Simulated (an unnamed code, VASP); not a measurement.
# TaSe2: VASP beside the unnamed code

Wanted: the spread between two codes on one cell, functional and k mesh.

Main program and level: unnamed code; plane waves, with VASP 6.6.1 beside it; single point at PBEsol.

## 1. Starting point

Symmetry: Fmm2, No. 42, orthorhombic system. The conventional cell has a = 3.421 Å, b = 24.341 Å, c = 5.970 Å, α = 90.00°, β = 90.00°, γ = 90.00°. Nearest to Ta lie 6 Se at 2.58 to 2.60 Å. Nearest to Se lie 3 Ta at 2.58 to 2.60 Å. Farther neighbours and most contacts between anions are not listed.

## 2. VASP: single point, PBEsol

With cell and atoms fixed, the geometry can't cause a difference; cores, projectors, grids and the points listed under the comparison can.

Lines of VASP's logs that name or quote its potential files are left out.

INCAR reads:

```
SYSTEM = TaSe2
PREC = Accurate
ENCUT = 400
EDIFF = 1E-05
NELM = 100
ISMEAR = 0
SIGMA = 0.05
LREAL = .FALSE.
ALGO = Normal
GGA = PS
NBANDS = 17
LASPH = .TRUE.
LORBIT = 11
LWAVE = .FALSE.
LCHARG = .FALSE.
KPAR = 4
```

POSCAR reads:

```
TaSe2
1.0
    0.0000000000     12.1705000000      2.9850000000
    1.7105000000      0.0000000000      2.9850000000
    1.7105000000     12.1705000000      0.0000000000
Ta Se
1 2
Direct
    0.0000000000      0.0000000000      0.0000000000
    0.2656300000      0.4023700000      0.5976300000
    0.4023700000      0.2656300000      0.7343700000
```

KPOINTS reads:

```
Automatic mesh
0
Gamma
8 8 8
0 0 0
```

PAW data sets: Ta_pv and Se (PBE family, release 64).

Command:

```sh
$ mpirun -np 4 vasp_std
```

Numbers of over 12 decimals in the logs are rounded to 6 here.

What it wrote:

```text
[banner, memory and clock lines left out]
running    4 mpi-ranks, on    1 nodes
 distrk:  each k-point on    1 cores,    4 groups
 distr:  one band on    1 cores,    1 groups

 POSCAR found type information on POSCAR TaSe
 POSCAR found :  2 types and       3 ions
|                                                                             |
|               ----> ADVICE to this user running VASP <----                  |
|                                                                             |
|     You enforced a specific xc type in the INCAR file but a different       |
|     [... a line on the potential file left out ...]
|     I HOPE YOU KNOW WHAT YOU ARE DOING!                                     |
|                                                                             |

 LDA part: xc-table for (Slater+PW92), standard interpolation
 POSCAR, INCAR and KPOINTS ok, starting setup
 FFT: planning ... GRIDC
 FFT: planning ... GRID_SOFT
 FFT: planning ... GRID
 WAVECAR not read
 entering main loop
       N       E                     dE             d eps       ncg     rms          rms(c)
DAV:   1     0.103402935067E+03    0.10340E+03   -0.97074E+03  3950   0.880E+02
DAV:   2    -0.166161999258E+02   -0.12002E+03   -0.11768E+03  4221   0.212E+02
DAV:   3    -0.237205387133E+02   -0.71043E+01   -0.70614E+01  4487   0.495E+01
DAV:   4    -0.238194566363E+02   -0.98918E-01   -0.98660E-01  4324   0.625E+00
DAV:   5    -0.238212888149E+02   -0.18322E-02   -0.18310E-02  4422   0.798E-01    0.157E+01
DAV:   6    -0.228408822231E+02    0.98041E+00   -0.48855E+00  3662   0.127E+01    0.710E+00
DAV:   7    -0.227051616531E+02    0.13572E+00   -0.96356E-01  3716   0.492E+00    0.284E+00
DAV:   8    -0.226731328856E+02    0.32029E-01   -0.16843E-01  4121   0.251E+00    0.409E-01
DAV:   9    -0.226705292333E+02    0.26037E-02   -0.76061E-03  4349   0.568E-01    0.170E-01
DAV:  10    -0.226695443164E+02    0.98492E-03   -0.27239E-03  4164   0.318E-01    0.675E-02
DAV:  11    -0.226695221151E+02    0.22201E-04   -0.39844E-04  4177   0.115E-01    0.503E-02
DAV:  12    -0.226697558410E+02   -0.23373E-03   -0.10806E-03  4044   0.129E-01    0.423E-02
DAV:  13    -0.226699084043E+02   -0.15256E-03   -0.71192E-05  3859   0.518E-02    0.208E-02
DAV:  14    -0.226701733789E+02   -0.26497E-03   -0.86498E-05  3958   0.394E-02    0.988E-03
DAV:  15    -0.226701929541E+02   -0.19575E-04   -0.21117E-06  2895   0.106E-02    0.300E-03
DAV:  16    -0.226702171881E+02   -0.24234E-04   -0.39225E-06  3252   0.856E-03    0.115E-03
DAV:  17    -0.226702174571E+02   -0.26903E-06   -0.15192E-07  1974   0.227E-03
   1 F= -.22670217E+02 E0= -.22667698E+02  d E =-.503905E-02
```

From OUTCAR (step 2):

```text
ion  position               nearest neighbor table
   1  0.000  0.000  0.000-   2 2.58   3 2.58   2 2.58   3 2.58   2 2.60   3 2.60
   2  0.266  0.402  0.598-   1 2.58   1 2.58   1 2.60
   3  0.402  0.266  0.734-   1 2.58   1 2.58   1 2.60

  LATTYP: Found a face centered orthorhombic cell.
 ALAT       =     3.4210000000
 B/A-ratio  =     1.7451037708
 C/A-ratio  =     7.1151710026

 Subroutine GETGRP returns: Found  4 space group operations
 (whereof  4 operations were pure point group operations)

The static configuration has the point symmetry C_2v.

 Found     95 irreducible k-points:

   k-points           NKPTS =     95   k-points in BZ     NKDIM =     95   number of bands    NBANDS=     17

   dimension x,y,z NGX =    84 NGY =   24 NGZ =   80
   dimension x,y,z NGXF=   168 NGYF=   48 NGZF=  160

   ENCUT  =  400.0 eV  29.40 Ry    5.42 a.u.  20.44  5.61 20.04*2*pi/ulx,y,z

   NELECT =      23.0000    total number of electrons

 k-points in reciprocal lattice and weights: Automatic mesh
   0.00000000  0.00000000  0.00000000       0.002
   0.12500000 -0.00000000 -0.00000000       0.016
   0.25000000 -0.00000000 -0.00000000       0.016
   0.37500000  0.00000000  0.00000000       0.016
   0.50000000 -0.00000000 -0.00000000       0.008
   0.12500000  0.12500000  0.00000000       0.004
   0.25000000  0.12500000 -0.00000000       0.016
   0.37500000  0.12500000  0.00000000       0.016
   0.50000000  0.12500000  0.00000000       0.016
[...]
-0.12500000  0.37500000  0.50000000       0.004
   0.00000000  0.50000000  0.50000000       0.002

 average (electrostatic) potential at core
       1 -43.0873       2 -58.1290       3 -58.1290

 E-fermi :  -0.4812

 k-point     1 :       0.0000    0.0000    0.0000
  band No.  band energies     occupation
    ...
      7      -2.4704      2.00000
      8      -2.3819      2.00000
      9      -2.0514      2.00000
     10      -1.3162      2.00000
     11      -1.3152      2.00000
     12       0.2100      0.00000
     13       2.7633      0.00000
     14       2.8624      0.00000
     15       2.9237      0.00000
     16       2.9692      0.00000
    ...

 k-point     2 :       0.1250   -0.0000   -0.0000
  band No.  band energies     occupation
    ...
      7      -3.0993      2.00000
      8      -2.5308      2.00000
      9      -2.2684      2.00000
     10      -1.6702      2.00000
     11      -1.3396      2.00000
     12       0.0486      0.00000
     13       2.4103      0.00000
     14       2.5816      0.00000
     15       2.7373      0.00000
     16       3.2043      0.00000
    ...

 k-point     3 :       0.2500   -0.0000   -0.0000
  band No.  band energies     occupation
    ...
      8      -3.5038      2.00000
      9      -2.3247      2.00000
     10      -1.8503      2.00000
     11      -1.6845      2.00000
     12      -0.5773      1.99344
     13       2.2657      0.00000
     14       2.4769      0.00000
     15       2.8632      0.00000
     16       3.9320      0.00000
     17       5.2252      0.00000

  Total       -0.1203909      0.1687377     -0.5206281      0.0000000      0.0000000      0.0000000
  in kB       -1.5520240      2.1752880     -6.7116970      0.0000000      0.0000000      0.0000000
  external PRESSURE =      -2.0294777 kB  Pullay stress =       0.0000000 kB

  energy-cutoff  :      400.00
  volume of cell :      124.28
      direct lattice vectors                 reciprocal lattice vectors
     0.000000000 12.170500000  2.985000000    -0.292312189  0.041082946  0.167504188
     1.710500000  0.000000000  2.985000000     0.292312189 -0.041082946  0.167504188
     1.710500000 12.170500000  0.000000000     0.292312189  0.041082946 -0.167504188

 POSITION                                       TOTAL-FORCE (eV/Angst)
 -----------------------------------------------------------------------------------
      0.00000      0.00000      0.00000         0.000000      0.000000      0.096113
      1.71050     10.50631      1.99398         0.000000     -0.058483     -0.048057
      1.71050     13.83469      1.99398         0.000000      0.058483     -0.048057
 -----------------------------------------------------------------------------------
    total drift:                               -0.000000      0.000003     -0.000154

  FREE ENERGIE OF THE ION-ELECTRON SYSTEM (eV)
  ---------------------------------------------------
  free  energy   TOTEN  =       -22.6702174571 eV

  energy  without entropy=      -22.6651784102  energy(sigma->0) =      -22.66769793

 total charge
# of ion       s       p       d       tot
------------------------------------------
    1        0.291   6.186   2.315   8.792
    2        1.470   2.371   0.054   3.894
    3        1.470   2.371   0.054   3.894
--------------------------------------------------
tot          3.231  10.927   2.423  16.581

[... 3 further parts left out ...]
```

The run ends at a pressure of -0.20 GPa, with forces up to 0.096 eV/Å.

## 3. The unnamed code: single point, PBEsol

The unnamed code runs on its default PAW (the set named soft_2) files.

The same cell, functional, mesh and smearing now go to the unnamed code, which takes its cutoff from its data sets.

input.yaml reads:

```yaml
crystal:
  lattice:
    - [0.0, 12.1705, 2.985]
    - [1.7105, 0.0, 2.985]
    - [1.7105, 12.1705, 0.0]
  atoms:
    - { symbol: Ta, position: [0.0, 0.0, 0.0] }
    - { symbol: Se, position: [0.26563, 0.40237, 0.59763] }
    - { symbol: Se, position: [0.40237, 0.26563, 0.73437] }
hamiltonian:
  xc: pbesol
  pseudopotentials: { kind: paw }
kpoints:
  mp_grid: { grid: [8, 8, 8] }
scf:
  occupations: { method: gaussian, width: 0.05 }
  n_extra_bands: 4
output:
  forces: true
  stress: true
  eigenvalues: true
```

Command:

```sh
$ dft run input.yaml --threads 2 --pin off --max-ram 4608MiB --backend cpu --events-out ev --progress --plain --runs-dir out
```

What it wrote:

```text
basis.fft_grid_basis auto: the FFT boxes are laid along the combinations [[1, -1, -1], [0, 1, 0], [0, 0, 1]] of the cell's own vectors, 3.421, 3.440 and 12.290 Å long. The dense box has 24×24×90 points. Along the cell's own vectors, as sized, it would have 90×24×90, 3.75 times as many. basis.fft_grid_basis: typed keeps the cell's own vectors: state it where this run's energies or levels are differenced outside the engine with another run's, or held beside a run that keeps those vectors.
scf.n_extra_bands = 4 over 23 filled bands (N_el = 45.0): the run solves 27 bands
Engine: dft, aarch64-unknown-linux-gnu
Pseudopotentials: kind: paw
Pseudopotential: Ta, paw, valence charge 13, recommended cutoff 420 eV (normal), Ta.paw
Pseudopotential: Se, paw, valence charge 16, recommended cutoff 420 eV (normal), Se.paw
Functional definition: PBEsol
  exchange = pbesol_x
  correlation = pbesol_c
Crystal: 3 atoms, lattice volume = 124.281 Å³
Basis set: ecut = 420 eV, 2417 PW (Γ), FFT grids on a1−a2−a3, a2, a3, exchange–correlation on 48×48×180 points (8 copies of the dense FFT grid, shifted against one another)
Bands: 27, of which v1, the nominal top of the filled ones, is band 23 counted from 1 (22 counted from 0)
Symmetry: 4 space group operations
Space group: Fmm2 (ITA 42), of the structure as read, at distance tolerance 5.0e-5 Å
k-points: 95 of 512 (time reversal used)
Non-local potential: Ta, projectors of the file, l = 0: 3, l = 1: 2, l = 2: 2, l = 3: 1
Non-local potential: Se, projectors of the file, l = 0: 2, l = 1: 2, l = 2: 3, l = 3: 1
PAW form: soft (Blöchl's): semilocal exchange-correlation on the pseudo side does not see the compensation charge
PAW frozen core: Ta, regenerated for the run's functional, and the local potential with it (the file was generated under x = pbe(κ = 0.804, μ = 0.219515), c = pbe(β = 0.066725))
PAW frozen core: Se, regenerated for the run's functional, and the local potential with it (the file was generated under x = pbe(κ = 0.804, μ = 0.219515), c = pbe(β = 0.066725))
PAW one-centre angular grid: Ta, 590 points (default); XC on 64 Gauss nodes
PAW one-centre angular grid: Se, 590 points (default); XC on 64 Gauss nodes
Initial density: superposition of atomic densities (neutral atoms: chi_scale 0, normalization atom), corrected by the library's trained network
Initial wavefunctions: pseudopotential atomic-orbital guess
Functional: x = pbesol(κ = 0.804, μ = 0.123457), c = pbesol(β = 0.046)
SCF iter   1: F=—  HF=-20657.343140 eV  |F-HF|=—  |Δ(HF+E_count)|=         —  Δρ=2.93e-3  dr2=1.20e-2  ethr=1.77e-3  ⟨swp⟩=7.5  Hψ=11367  notcnv=0
preconditioner: auto → LDOS  [metal: Δε(μ)=0.018 eV  Ē_g=8.324 eV  σ=0.050 eV  W_gap=0.21  n_scr=30 (ndim 8)  ℏωp=13.7 eV  f_vac=0.475  D(μ)=4.00/eV (n_scr^D=34)  β→1.0]
SCF iter   2: F=—  HF=-20657.347593 eV  |F-HF|=—  |Δ(HF+E_count)|=   4.45e-3  Δρ=9.02e-4  dr2=1.24e-3  ethr=2.67e-5  ⟨swp⟩=2.2  Hψ=5826  notcnv=0  defer=23
SCF iter   3: F=—  HF=-20657.347264 eV  |F-HF|=—  |Δ(HF+E_count)|=   3.29e-4  Δρ=3.93e-4  dr2=3.28e-4  ethr=2.76e-6  ⟨swp⟩=2.0  Hψ=4663  notcnv=0  defer=23
SCF iter   4: F=—  HF=-20657.347171 eV  |F-HF|=—  |Δ(HF+E_count)|=   9.26e-5  Δρ=1.74e-4  dr2=1.10e-4  ethr=7.29e-7  ⟨swp⟩=2.0  Hψ=4542  notcnv=0  defer=23
SCF iter   5: F=—  HF=-20657.347170 eV  |F-HF|=—  |Δ(HF+E_count)|=   1.12e-6  Δρ=6.63e-5  dr2=1.17e-5  ethr=2.45e-7  ⟨swp⟩=2.0  Hψ=3052  notcnv=0  defer=23
SCF iter   6: F=—  HF=-20657.347164 eV  |F-HF|=—  |Δ(HF+E_count)|=   6.42e-6  Δρ=2.85e-5  dr2=3.89e-6  ethr=2.60e-8  ⟨swp⟩=2.0  Hψ=4528  notcnv=0  defer=23
SCF iter   7: F=-20657.347163 eV  HF=-20657.347163 eV  |F-HF|=3.44e-8  |Δ(HF+E_count)|=   4.81e-7  Δρ=6.61e-6  dr2=7.11e-8  ethr=2.22e-10  ⟨swp⟩=6.7  Hψ=12892  notcnv=0
SCF 1 converged in 7 iterations: F = -20657.347163 eV  dr2 = 7.11e-8
  greatest PAW one-centre occupation: 1.000 electrons in one spin orbital (limit 2), on the Se atom at site 2 (counted from 0), in its partial waves of l = 2
SCF converged after 7 iterations
Free energy (F): -20657.347163 eV
Harris-Foulkes:  -20657.347163 eV  (|F-HF|=3.44e-8)
Internal energy: -20657.342120 eV  (E = F + TS)
E sigma→0 (E₀):  -20657.344642 eV
Entropy (-TS):   -0.005043 eV (-1.681 meV/atom)
Fermi energy:    3.270599 eV
--- Per-component energies (eV) ---
  E_band       = -1224.334596
  E_kinetic    = 604.262444
  E_local      = -17269.693172  (includes V_loc(G=0)·N_el)
  E_nonlocal   = -1168.522584
  E_hartree    = 8344.806473
  E_xc         = -424.238438
  E_vxc        = -400.705537  (∫ρ·V_xc dr)
  E_paw        = -12007.987665  (= ΣΔE_a)
  E_vpaw       = 320.704303  (= ΣTr[D̂ρ^β])
  E_aug_tail   = -0.001018  (compensation charges beyond the density's cutoff)
  E_ewald      = 1261.801292
  E_core_change = 2.230547  (= ΣΔE_core)
  E_smearing   = -0.005043  (= −TS)
  E_closure    = 0.000000  (closes the sum)
  Σ components = -20657.347163   (vs F -20657.347163, Δ=0.00e0)
--- Forces (eV/Å), atoms counted from 1 ---
  atom   1  Ta     0.00000000     0.00000000     0.09491742
  atom   2  Se     0.00000000    -0.01229013    -0.04747223
  atom   3  Se     0.00000000     0.01229013    -0.04747223
  max |Σ_I F_I| component: 2.70e-5 eV/Å
--- Stress (GPa, compression-positive) ---
       -0.270827      -0.000000      -0.000000
       -0.000000       0.052061      -0.000000
       -0.000000      -0.000000      -0.785337
  P = ⅓ Tr σ = -0.3347 GPa (-3.347 kbar)
--- Band table (eV; the first three rows and the last of 95) ---
  k-point 0: bands = [... 19 lower, 1.6944, 2.4339, 2.4347, 3.9610, 6.5110, 6.6099, 6.6674, 6.7129]
  k-point 1: bands = [... 19 lower, 1.4849, 2.0804, 2.4061, 3.7996, 6.1583, 6.3318, 6.4830, 6.9515]
  k-point 2: bands = [... 19 lower, 1.4267, 1.9010, 2.0586, 3.1750, 6.0165, 6.2273, 6.6150, 7.6796]
  k-point 94: bands = [... 19 lower, 0.8032, 1.7398, 2.4502, 2.8932, 6.4945, 6.8213, 7.4258, 7.9529]
```

Run time: 16 s. Hardware: 2 threads of Arm Neoverse V1, shared host; peak memory 0.51 GiB; 31 s of CPU time.

The column dr2 measures how far the density is from self-consistency, as an energy; F and HF (Harris–Foulkes) agree once it is small.

The run ends at a pressure of -0.33 GPa, with forces up to 0.095 eV/Å.

## 4. Differences

Known differences besides the potentials themselves: the data sets hold 45 valence electrons in the unnamed code (default PAW (the set named soft_2) files) and 23 in VASP; the cutoff is 420 eV in the unnamed code and 400 eV in VASP; the unnamed code makes its cores anew for this functional, VASP keeps those of its PBE data sets. Total energies have different zeros and are not compared.

Both answers:

| quantity | unnamed code | VASP | difference |
| --- | --- | --- | --- |
| pressure (GPa) | -0.33 | -0.20 | -0.13 |

Forces (eV/Å; atoms numbered as in POSCAR):

| atom | unnamed code x, y, z | VASP x, y, z |
| --- | --- | --- |
| Ta1 | 0.000, 0.000, 0.095 | 0.000, 0.000, 0.096 |
| Se2 | 0.000, -0.012, -0.047 | 0.000, -0.058, -0.048 |
| Se3 | 0.000, 0.012, -0.047 | 0.000, 0.058, -0.048 |

The forces differ by 22 meV/Å r.m.s., which is 45.4 % of the r.m.s. force of 0.05 eV/Å (both taken over all components).

## 5. What the set-up changes

Further runs change the set-up of one program: the unnamed code's method, potentials or start, or VASP's data sets, cutoff or form of LDA. The table gives the unnamed code less VASP for each quantity, since a change that brings one quantity closer may part another.

| run | r.m.s. force difference (meV/Å) | pressure (GPa) |
| --- | --- | --- |
| as above | 22 | -0.13 |
| cores kept as stored | 20 | -0.12 |
| unnamed code's larger PAW set (cutoff 640 eV) | 18 | -0.095 |

Wall times of the further runs, in the table's order: the unnamed code 15 s and the unnamed code 72 s, on 2 threads of Arm Neoverse V1, shared host.

## 6. Outcome

- r.m.s. force difference (single point, PBEsol): 22 meV/Å

The r.m.s. force difference is 22 meV/Å (single point, PBEsol), beyond the 12 meV/Å picked in this series as the mark of a large difference. Single point, PBEsol, the unnamed code's larger PAW set (cutoff 640 eV): the difference in pressure goes from -0.13 to -0.095 GPa. 2 further runs of this series are not shown here. How closely two codes agree says nothing of how well the functional describes the real material.

[Lines on the potential files, build, host, timing and source positions are cut from VASP's logs without a mark.]

[Logs are printed without paths, hosts, clocks, repeated set-up lines and the standing remarks that a program may print on its own settings, such as how far it seeks lower states.]

[Hosts, paths, dates, database ids (printed as entryN), source tags and the programs' standing remarks are cut or masked in the printed files.]
